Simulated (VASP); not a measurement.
# A VASP study of SnSe (optB86b-vdW): structure first, properties next, part 3 of 3

What structure and properties does optB86b-vdW give SnSe, and how near are they to the measured ones? Left out of this account: 1 further run (relaxation: it shows nothing beyond the runs told). The start is a computed cell from the Materials Project.

VASP 6.6.1, plane waves and PAW; the level of theory is named at each step.

So far, gap on the k-mesh (eV): step 2 (full relaxation (optB86b-vdW)) 0.571; step 8 (volume scan with optB86b-vdW) 0.546; step 9 (volume scan with optB86b-vdW (run 2)) 0.559; step 17 (optical spectrum (optB86b-vdW)) 0.647; step 18 (core levels (optB86b-vdW)) 0.573. The relaxed cell has a, b, c = 11.639, 4.177, 4.464 Å (conventional setting).

## Step 19: Bands along the symmetry lines (optB86b-vdW + SOC)

This step: optB86b-vdW, spin-orbit coupling; plane waves and PAW (Sn_d, Se) (VASP 6.6.1).

Levels along the symmetry lines show where the bands peak and cross; KPOINTS_OPT computes them in the converged potential. Spin-orbit coupling needs spinors and the noncollinear program, where each band holds one electron.

INCAR reads:

```
SYSTEM = SnSe
PREC = Accurate
ENCUT = 400
EDIFF = 1E-06
NELM = 100
ISMEAR = 0
SIGMA = 0.05
LREAL = .FALSE.
ALGO = Normal
GGA = MK
AGGAC = 0
LUSE_VDW = .TRUE.
PARAM1 = 0.1234
PARAM2 = 1
LASPH = .TRUE.
LNONCOLLINEAR = .TRUE.
MAGMOM = 0 0 0 0 0 0 0 0 0 0 0 0 0 0 0 0 0 0 0 0 0 0 0 0
NBANDS = 98
GGA_COMPAT = .FALSE.
LSORBIT = .TRUE.
LORBIT = 11
LWAVE = .FALSE.
LCHARG = .FALSE.
KPAR = 4
```

POSCAR reads:

```
SnSe
1.0
   11.6393714403      0.0000000000      0.0000000000
    0.0000000000      4.1772845642      0.0000000000
    0.0000000000      0.0000000000      4.4635356242
Sn Se
4 4
Direct
    0.6184972477      0.7500000000      0.3926841199
    0.8815027523      0.2500000000      0.8926841199
    0.3815027523      0.2500000000      0.6073158801
    0.1184972477      0.7500000000      0.1073158801
    0.1445256170      0.2500000000      0.5255879173
    0.6445256170      0.2500000000      0.9744120827
    0.3554743830      0.7500000000      0.0255879173
    0.8554743830      0.7500000000      0.4744120827
```

KPOINTS reads:

```
Automatic mesh
0
Gamma
2 5 4
0 0 0
```

KPOINTS_OPT reads:

```
Line mode
12
Line-mode
Reciprocal
  0.00000000   0.00000000   0.00000000 GAMMA
  0.00000000   0.50000000   0.00000000 X

  0.00000000   0.50000000   0.00000000 X
  0.00000000   0.50000000   0.50000000 S

  0.00000000   0.50000000   0.50000000 S
  0.00000000   0.00000000   0.50000000 Y

  0.00000000   0.00000000   0.50000000 Y
  0.00000000   0.00000000   0.00000000 GAMMA

  0.00000000   0.00000000   0.00000000 GAMMA
  0.50000000   0.00000000   0.00000000 Z

  0.50000000   0.00000000   0.00000000 Z
  0.50000000   0.50000000   0.00000000 U

  0.50000000   0.50000000   0.00000000 U
  0.50000000   0.50000000   0.50000000 R

  0.50000000   0.50000000   0.50000000 R
  0.50000000   0.00000000   0.50000000 T

  0.50000000   0.00000000   0.50000000 T
  0.50000000   0.00000000   0.00000000 Z

  0.00000000   0.00000000   0.50000000 Y
  0.50000000   0.00000000   0.50000000 T

  0.50000000   0.50000000   0.00000000 U
  0.00000000   0.50000000   0.00000000 X

  0.00000000   0.50000000   0.50000000 S
  0.50000000   0.50000000   0.50000000 R
```

Potentials, in the order of the species: Sn_d and Se (PBE family, release 64).

Command:

```bash
> mpirun -np 4 vasp_ncl
```

Elapsed: 9.9 min, on 4 MPI ranks of Intel Xeon 6975P-C (Granite Rapids), shared host; peak memory 4.8 GiB; 39 min of CPU time.

Numbers from this step:

- bands: 98
- irreducible k-points: 18
- free energy (TOTEN): -14.64 eV
- Fermi energy: 5.207 eV
- pressure: -0.04662 GPa
- least gap on mesh and path: 0.5156 eV
- least direct gap on mesh and path: 0.6902 eV
- valence top at k: 0, 0, 0.3636
- conduction bottom at k: 0, 0.3182, 0
- least direct gap at k: 0, 0.3182, 0

On-site spin-orbit energy by atom:

```tsv
atom	on-site spin-orbit energy (eV)
Sn1	-0.0899
Sn2	-0.0899
Sn3	-0.0899
Sn4	-0.0899
Se5	-0.0426
Se6	-0.0426
Se7	-0.0426
Se8	-0.0426
```

The electronic bands at the labelled points (eV, zero at the valence-band top; v1 is the highest filled band, c1 the lowest empty one):

```tsv
point	v4	v3	v2	v1	c1	c2	c3	c4
Γ	-0.66	-0.66	-0.50	-0.50	0.61	0.61	2.81	2.81
0.45 of the way	-0.68	-0.68	-0.48	-0.48	0.91	0.91	1.30	1.30
X	-0.77	-0.77	-0.77	-0.77	0.98	0.98	0.98	0.98
0.45 of the way	-0.95	-0.95	-0.81	-0.81	1.07	1.07	1.23	1.23
S	-1.39	-1.39	-1.39	-1.39	2.52	2.52	2.52	2.52
0.55 of the way	-0.90	-0.90	-0.75	-0.75	1.22	1.22	1.39	1.39
Y	-0.25	-0.25	-0.25	-0.25	1.16	1.16	1.16	1.16
0.45 of the way	-0.60	-0.60	-0.20	-0.20	0.93	0.93	1.23	1.23
Γ	-0.66	-0.66	-0.50	-0.50	0.61	0.61	2.81	2.81
0.45 of the way	-0.61	-0.61	-0.50	-0.50	1.22	1.22	2.72	2.72
Z	-0.52	-0.52	-0.52	-0.52	2.44	2.44	2.44	2.44
0.45 of the way	-0.53	-0.53	-0.49	-0.49	1.75	1.75	1.78	1.78
U	-0.95	-0.95	-0.95	-0.95	1.32	1.32	1.32	1.32
0.45 of the way	-1.45	-1.45	-1.42	-1.42	2.11	2.11	2.18	2.18
R	-1.52	-1.52	-1.52	-1.52	2.39	2.39	2.39	2.39
0.45 of the way	-1.26	-1.26	-1.26	-1.26	2.22	2.22	2.22	2.22
T	-0.26	-0.26	-0.26	-0.26	1.15	1.15	1.15	1.15
0.45 of the way	-0.53	-0.53	-0.53	-0.53	1.73	1.73	1.73	1.73
Z	-0.52	-0.52	-0.52	-0.52	2.44	2.44	2.44	2.44
jump to Y	-0.25	-0.25	-0.25	-0.25	1.16	1.16	1.16	1.16
0.45 of the way	-0.24	-0.24	-0.24	-0.24	1.11	1.11	1.11	1.11
T	-0.26	-0.26	-0.26	-0.26	1.15	1.15	1.15	1.15
jump to U	-0.95	-0.95	-0.95	-0.95	1.32	1.32	1.32	1.32
0.45 of the way	-0.86	-0.86	-0.86	-0.86	1.14	1.14	1.14	1.14
X	-0.77	-0.77	-0.77	-0.77	0.98	0.98	0.98	0.98
jump to S	-1.39	-1.39	-1.39	-1.39	2.52	2.52	2.52	2.52
```

Of the projections kept (Sn, Se), the largest for each band there; the rest of the weight can lie on other orbitals:

```tsv
point	v4	v3	v2	v1	c1	c2	c3	c4
Γ	Se 0.77	Se 0.77	Se 0.73	Se 0.73	Sn 0.87	Sn 0.87	Sn 0.68	Sn 0.68
X	Se 0.52	Se 0.52	Se 0.52	Se 0.52	Sn 0.69	Sn 0.69	Sn 0.69	Sn 0.69
S	Se 0.70	Se 0.70	Se 0.70	Se 0.70	Sn 0.66	Sn 0.66	Sn 0.66	Sn 0.66
Y	Se 0.51	Se 0.51	Se 0.51	Se 0.51	Sn 0.70	Sn 0.70	Sn 0.70	Sn 0.70
Γ	Se 0.77	Se 0.77	Se 0.73	Se 0.73	Sn 0.87	Sn 0.87	Sn 0.68	Sn 0.68
Z	Se 0.77	Se 0.77	Se 0.77	Se 0.77	Sn 0.66	Sn 0.66	Sn 0.66	Sn 0.66
```

The gap moves by -0.00 eV against optB86b-vdW, which ran on another mesh.

On this path the gap is indirect, 0.52 eV, with the valence top between Y and Γ and the conduction bottom between Γ and X. The least direct gap is 0.69 eV.

## Step 20: A semilocal run for the hybrid's start

This step: PBEsol; plane waves and PAW (Sn_d, Se) (VASP 6.6.1).

A hybrid converges badly from random orbitals, so a cheap semilocal run writes a WAVECAR on the same mesh first.

INCAR reads:

```
SYSTEM = SnSe
PREC = Accurate
ENCUT = 400
EDIFF = 1E-05
NELM = 100
ISMEAR = 0
SIGMA = 0.05
LREAL = .FALSE.
ALGO = Normal
GGA = PS
NBANDS = 49
LORBIT = 11
LWAVE = .TRUE.
LCHARG = .FALSE.
KPAR = 2
NCORE = 2
```

POSCAR is that of step 19.

KPOINTS reads:

```
Automatic mesh
0
Gamma
2 4 3
0 0 0
```

Command:

```bash
> mpirun -np 4 vasp_std
```

It took 10 s on 4 MPI ranks; peak memory 0.75 GiB.

Numbers from this step:

```
bands                          : 49
irreducible k-points           : 12
free energy (TOTEN)            : -35.91 eV
Fermi energy                   : 5.454 eV
pressure                       : -1.781 GPa
valence top at k               : 0, 0, 0.3333
conduction bottom at k         : 0, 0, 0
least direct gap at k          : 0, 0, 0.3333
gap on the k-mesh              : 0.5649 eV
least direct gap on the k-mesh : 0.7910 eV
```

Force by atom:

```tsv
atom	x (eV/Å)	y (eV/Å)	z (eV/Å)	size
Sn1	0.064	0.000	-0.066	0.091
Sn2	-0.064	0.000	-0.066	0.091
Sn3	-0.064	0.000	0.066	0.091
Sn4	0.064	0.000	0.066	0.091
Se5	-0.100	0.000	-0.068	0.120
Se6	-0.100	0.000	0.068	0.120
Se7	0.100	0.000	-0.068	0.120
Se8	0.100	0.000	0.068	0.120
```

The run ends at a pressure of -1.78 GPa, with forces up to 0.12 eV/Å.

## Step 21: Band structure (HSE06)

This step: HSE06; plane waves and PAW (Sn_d, Se) (VASP 6.6.1).

HSE06 mixes in a quarter of exact exchange at short range, at far higher cost; in semiconductors this cures much of the gap error, while metals seldom gain.

INCAR reads:

```
SYSTEM = SnSe
PREC = Accurate
ENCUT = 400
EDIFF = 1E-06
NELM = 100
ISMEAR = 0
SIGMA = 0.05
LREAL = .FALSE.
ALGO = Normal
LHFCALC = .TRUE.
AEXX = 0.25
GGA = PE
HFSCREEN = 0.2
LASPH = .TRUE.
NBANDS = 49
PRECFOCK = Fast
LORBIT = 11
LWAVE = .FALSE.
LCHARG = .FALSE.
KPAR = 2
```

POSCAR is that of step 20.

KPOINTS is that of step 20.

KPOINTS_OPT, as its differences from that of step 19:

```diff
@@ -1,3 +1,3 @@
 Line mode
-12
+6
 Line-mode
```

The run starts from files that an earlier step left in the folder.

Command:

```bash
> mpirun -np 4 vasp_std
```

It took 52 min on 4 MPI ranks; peak memory 1.8 GiB.

The k-mesh is coarse for exact exchange; levels may shift by about 0.1 eV on a finer one.

Numbers from this step:

- SCF cycles: 10
- bands: 50
- free energy (TOTEN): -39.46 eV
- Fermi energy: 5.237 eV
- least gap on mesh and path: 1.054 eV
- least direct gap on mesh and path: 1.198 eV
- conduction bottom at k: 0, 0.3, 0
- least direct gap at k: 0, 0.3, 0

The electronic bands at the labelled points (eV, zero at the valence-band top; v1 is the highest filled band, c1 the lowest empty one):

```tsv
point	v4	v3	v2	v1	c1	c2	c3	c4
Γ	-1.83	-1.41	-0.81	-0.63	1.06	3.49	3.62	3.63
0.60 of the way	-1.51	-0.96	-0.86	-0.14	1.05	1.70	2.50	2.55
X	-1.03	-1.03	-0.85	-0.85	1.46	1.46	1.78	1.78
0.40 of the way	-1.99	-1.99	-0.88	-0.88	1.46	1.46	2.97	2.97
S	-2.60	-2.60	-1.62	-1.62	3.16	3.16	3.62	3.62
0.60 of the way	-1.30	-1.30	-0.81	-0.81	1.72	1.72	3.07	3.07
Y	-0.76	-0.76	-0.16	-0.16	1.69	1.69	2.10	2.10
0.40 of the way	-1.34	-0.76	-0.70	-0.09	1.49	1.65	2.33	2.48
Γ	-1.83	-1.41	-0.81	-0.63	1.06	3.49	3.62	3.63
0.40 of the way	-1.88	-1.80	-0.77	-0.62	1.59	3.32	3.45	3.78
Z	-2.11	-2.11	-0.67	-0.67	3.08	3.08	3.26	3.26
0.40 of the way	-1.78	-1.78	-0.60	-0.60	2.55	2.55	3.29	3.29
U	-1.05	-1.05	-1.05	-1.05	1.86	1.86	1.86	1.86
0.40 of the way	-1.56	-1.56	-1.56	-1.56	2.55	2.55	2.55	2.55
R	-1.79	-1.79	-1.79	-1.79	2.99	2.99	2.99	2.99
0.60 of the way	-1.67	-1.67	-1.05	-1.05	2.81	2.81	3.16	3.16
T	-0.50	-0.50	-0.16	-0.16	1.64	1.64	2.16	2.16
0.40 of the way	-1.21	-1.21	-0.51	-0.51	2.17	2.17	2.82	2.82
Z	-2.11	-2.11	-0.67	-0.67	3.08	3.08	3.26	3.26
jump to Y	-0.76	-0.76	-0.16	-0.16	1.69	1.69	2.10	2.10
0.40 of the way	-0.64	-0.64	-0.15	-0.15	1.62	1.62	2.19	2.19
T	-0.50	-0.50	-0.16	-0.16	1.64	1.64	2.16	2.16
jump to U	-1.05	-1.05	-1.05	-1.05	1.86	1.86	1.86	1.86
0.40 of the way	-1.09	-1.09	-0.95	-0.95	1.64	1.64	1.94	1.94
X	-1.03	-1.03	-0.85	-0.85	1.46	1.46	1.78	1.78
jump to S	-2.60	-2.60	-1.62	-1.62	3.16	3.16	3.62	3.62
```

Of the projections kept (Sn, Se), the largest for each band there; the rest of the weight can lie on other orbitals:

```tsv
point	v4	v3	v2	v1	c1	c2	c3	c4
Γ	Se 0.83	Se 0.55	Se 0.74	Se 0.70	Sn 0.88	Sn 0.69	Sn 0.62	Sn 0.63
X	Sn 0.53	Sn 0.53	Sn 0.51	Sn 0.51	Sn 0.70	Sn 0.70	Sn 0.63	Sn 0.63
S	Se 0.57	Se 0.57	Se 0.67	Se 0.67	Sn 0.67	Sn 0.67	Sn 0.51	Sn 0.51
Y	Se 0.53	Se 0.53	Sn 0.54	Sn 0.54	Sn 0.73	Sn 0.73	Sn 0.58	Sn 0.58
Γ	Se 0.83	Se 0.55	Se 0.74	Se 0.70	Sn 0.88	Sn 0.69	Sn 0.62	Sn 0.63
Z	Se 0.81	Se 0.81	Se 0.74	Se 0.74	Sn 0.66	Sn 0.66	Sn 0.73	Sn 0.73
```

Force by atom:

```tsv
atom	x (eV/Å)	y (eV/Å)	z (eV/Å)	size
Sn1	0.189	0.000	-0.160	0.247
Sn2	-0.189	0.000	-0.160	0.247
Sn3	-0.189	0.000	0.160	0.247
Sn4	0.189	0.000	0.160	0.247
Se5	0.048	0.000	-0.172	0.179
Se6	0.048	0.000	0.172	0.179
Se7	-0.048	0.000	-0.172	0.179
Se8	-0.048	0.000	0.172	0.179
```

The gap moves by +0.53 eV against optB86b-vdW, which ran on another mesh.

## Step 22: Band structure (TB-mBJ)

This step: TB-mBJ; plane waves and PAW (Sn_d, Se) (VASP 6.6.1).

Levels along the symmetry lines show where the bands peak and cross; KPOINTS_OPT computes them in the converged potential. TB-mBJ is a local potential fitted to gaps: it costs far less than a hybrid but gives no energy.

INCAR reads:

```
SYSTEM = SnSe
PREC = Accurate
ENCUT = 400
EDIFF = 1E-06
NELM = 150
ISMEAR = 0
SIGMA = 0.05
LREAL = .FALSE.
ALGO = Normal
METAGGA = MBJ
LASPH = .TRUE.
NBANDS = 61
LORBIT = 11
LWAVE = .FALSE.
LCHARG = .FALSE.
KPAR = 4
```

POSCAR is that of step 21.

KPOINTS reads:

```
Automatic mesh
0
Gamma
2 6 5
0 0 0
```

KPOINTS_OPT, as its differences from that of step 21:

```diff
@@ -1,3 +1,3 @@
 Line mode
-6
+12
 Line-mode
```

Command:

```bash
> mpirun -np 4 vasp_std
```

The job ended after 2.9 min (4 MPI ranks; peak memory 1.9 GiB).

This functional is a potential without an energy, so its energies, forces and stress mean nothing and are not read.

This step gave:

- SCF cycles: 29
- bands: 61
- irreducible k-points: 24
- Fermi energy: 5.465 eV
- least gap on mesh and path: 0.9169 eV
- least direct gap on mesh and path: 1.035 eV
- valence top at k: 0, 0, 0.3636
- conduction bottom at k: 0, 0.3333, 0
- least direct gap at k: 0, 0.3333, 0

Electronic bands along the path, in eV, zero at the valence-band top; v1 is the highest filled band, c1 the lowest empty one:

```tsv
point	v4	v3	v2	v1	c1	c2	c3	c4
Γ	-1.70	-1.23	-0.69	-0.54	0.97	3.20	3.44	3.45
0.45 of the way	-1.52	-0.73	-0.71	-0.42	1.34	1.60	2.74	2.91
X	-0.85	-0.85	-0.73	-0.73	1.38	1.38	1.64	1.64
0.45 of the way	-1.91	-1.91	-0.86	-0.86	1.49	1.49	2.96	2.96
S	-2.27	-2.27	-1.41	-1.41	2.85	2.85	3.23	3.23
0.55 of the way	-1.33	-1.33	-0.82	-0.82	1.65	1.65	3.08	3.08
Y	-0.62	-0.62	-0.12	-0.12	1.59	1.59	1.93	1.93
0.45 of the way	-1.13	-0.89	-0.58	-0.18	1.38	1.58	2.35	2.39
Γ	-1.70	-1.23	-0.69	-0.54	0.97	3.20	3.44	3.45
0.45 of the way	-1.75	-1.65	-0.66	-0.54	1.54	3.09	3.25	3.47
Z	-1.94	-1.94	-0.58	-0.58	2.76	2.76	3.11	3.11
0.45 of the way	-1.50	-1.50	-0.51	-0.51	2.11	2.11	2.86	2.86
U	-0.88	-0.88	-0.88	-0.88	1.71	1.71	1.71	1.71
0.45 of the way	-1.44	-1.44	-1.44	-1.44	2.49	2.49	2.49	2.49
R	-1.58	-1.58	-1.58	-1.58	2.75	2.75	2.75	2.75
0.45 of the way	-1.80	-1.80	-1.23	-1.23	2.50	2.50	3.47	3.47
T	-0.43	-0.43	-0.12	-0.12	1.54	1.54	1.97	1.97
0.45 of the way	-1.07	-1.07	-0.56	-0.56	2.12	2.12	2.66	2.66
Z	-1.94	-1.94	-0.58	-0.58	2.76	2.76	3.11	3.11
jump to Y	-0.62	-0.62	-0.12	-0.12	1.59	1.59	1.93	1.93
0.45 of the way	-0.52	-0.52	-0.11	-0.11	1.53	1.53	1.95	1.95
T	-0.43	-0.43	-0.12	-0.12	1.54	1.54	1.97	1.97
jump to U	-0.88	-0.88	-0.88	-0.88	1.71	1.71	1.71	1.71
0.45 of the way	-0.91	-0.91	-0.79	-0.79	1.52	1.52	1.76	1.76
X	-0.85	-0.85	-0.73	-0.73	1.38	1.38	1.64	1.64
jump to S	-2.27	-2.27	-1.41	-1.41	2.85	2.85	3.23	3.23
```

Of the projections kept (Sn, Se), the largest for each band there; the rest of the weight can lie on other orbitals:

```tsv
point	v4	v3	v2	v1	c1	c2	c3	c4
Γ	Se 0.85	Se 0.58	Se 0.76	Se 0.72	Sn 0.87	Sn 0.68	Sn 0.62	Sn 0.63
X	Sn 0.52	Sn 0.52	Se 0.52	Se 0.52	Sn 0.70	Sn 0.70	Sn 0.60	Sn 0.60
S	Se 0.59	Se 0.59	Se 0.69	Se 0.69	Sn 0.67	Sn 0.67	Sn 0.51	Sn 0.51
Y	Se 0.55	Se 0.55	Sn 0.50	Sn 0.50	Sn 0.72	Sn 0.72	Sn 0.84	Sn 0.84
Γ	Se 0.85	Se 0.58	Se 0.76	Se 0.72	Sn 0.87	Sn 0.68	Sn 0.62	Sn 0.63
Z	Se 0.82	Se 0.82	Se 0.76	Se 0.76	Sn 0.66	Sn 0.66	Sn 0.71	Sn 0.71
```

The gap moves by +0.40 eV against optB86b-vdW.

## Step 23: Outcome

```
relaxed volume                                             : 27.13 Å³/atom
relaxed conventional cell a, b, c                          : 11.639, 4.177, 4.464 Å
space group after relaxing, within 0.02 Å                  : Pnma (No. 62)
band gap                                                   : 0.520 eV, indirect (least direct gap of that run 0.719 eV)
gap among the points of the DOS mesh alone, an upper bound : 0.647 eV
highest zone-centre mode                                   : 180 cm⁻¹
bulk modulus from the fit                                  : 51.6 GPa
volume from the fit                                        : 27.2 Å³/atom
strongest peak of ε2, mean over directions                 : 2.29 eV
ε1 at zero frequency, no local fields, mean                : 21.5
shallowest level of the frozen cores                       : Se5 3d, 46.8 eV deep
band gap (optB86b-vdW + SOC)                               : 0.516 eV, indirect (least direct gap of that run 0.690 eV)
band gap (HSE06)                                           : 1.05 eV, indirect (least direct gap of that run 1.20 eV)
band gap (TB-mBJ)                                          : 0.917 eV, indirect (least direct gap of that run 1.04 eV)
```

In words: With optB86b-vdW, SnSe relaxes to 27.13 Å³/atom in space group Pnma (held by the symmetry of the run), has an indirect gap of 0.520 eV (1.05 eV with HSE06) and has a bulk modulus of 51.6 GPa at fixed shape and positions, an upper bound. Vibrations at Γ (optB86b-vdW): The highest mode in this list at Γ, 179.8 cm⁻¹, has its largest share on Se (64 % of the kinetic energy). Bands along the symmetry lines (optB86b-vdW + SOC): On this path the gap is indirect, 0.52 eV, with the valence top between Y and Γ and the conduction bottom between Γ and X. The least direct gap is 0.69 eV. Band structure (HSE06): The path shows an indirect gap of 1.14 eV (valence top between Y and Γ, conduction bottom between Γ and X). The least direct gap is 1.20 eV. Band structure (TB-mBJ): The path shows an indirect gap of 0.94 eV (valence top between Y and Γ, conduction bottom between Γ and X). The least direct gap is 1.05 eV. The other levels ran on the cell relaxed with optB86b-vdW, and without spin-orbit coupling unless named. The scan held shape and positions, so its modulus is an upper bound, and a miss against the measured one is not the functional's alone. Semilocal functionals usually underestimate gaps. Modes at Γ alone can't show that the crystal is stable at other wave vectors, and the LO-TO splitting is not included. No search among competing phases was made, and a listed structure need not be the one stable at ambient conditions. All values are for a static lattice at zero temperature.

Computed beside measured:

| quantity | measured | optB86b-vdW | optB86b-vdW, spin-orbit coupling | Birch-Murnaghan fit, optB86b-vdW |
| --- | --- | --- | --- | --- |
| lattice constant a (Å) | 11.501 | 11.639 (+1.2 %) | - | - |
| lattice constant b (Å) | 4.153 | 4.177 (+0.6 %) | - | - |
| lattice constant c (Å) | 4.445 | 4.464 (+0.4 %) | - | - |
| band gap (least gap) (eV) | 0.89 | - | 0.52 (-0.37 eV) | - |
| bulk modulus (GPa) | 39.8 | - | - | 52 (+29.7 %) |

Measured values from arxiv:1712.09198 (2017), arxiv:2409.17412 (2024) and arxiv:1608.06763 (2016).

How well it matches: The lattice constant a is off by +1.2 %: fair agreement. The lattice constant b is off by +0.6 %: good agreement. The lattice constant c is off by +0.4 %: good agreement. The band gap is off by -0.37 eV: fair agreement. An optical gap can lie under the band gap by the exciton's binding. Zero-point and thermal motion shift the measured gap. The bulk modulus is off by +29.7 %: a clear miss. The grades are ours: good and fair within 0.7 and 1.5 % for the lattice constant a, 0.7 and 1.5 % for the lattice constant b, 0.8 and 2 % for the lattice constant c and 5 and 12 % for the bulk modulus. Zero-point motion and thermal expansion (measured at up to 300 K) are not in the computed lattice constants and bulk modulus. As a rule both would widen the computed cell, so the excess over experiment is if anything larger than shown.

[Lines on the potential files, build, host, timing and source positions are cut from VASP's logs without a mark.]

[Logs are printed without paths, hosts, clocks, repeated set-up lines and the standing remarks that a program may print on its own settings, such as how far it seeks lower states.]

[Hosts, paths, dates, database ids (printed as entryN), source tags and the programs' standing remarks are cut or masked in the printed files.]

[A measured line is paired with the nearest computed mode of its activity, which favours agreement.]

[In band tables of VASP the shares of atoms and orbitals are scaled to a sum of 1 inside the atoms' spheres.]
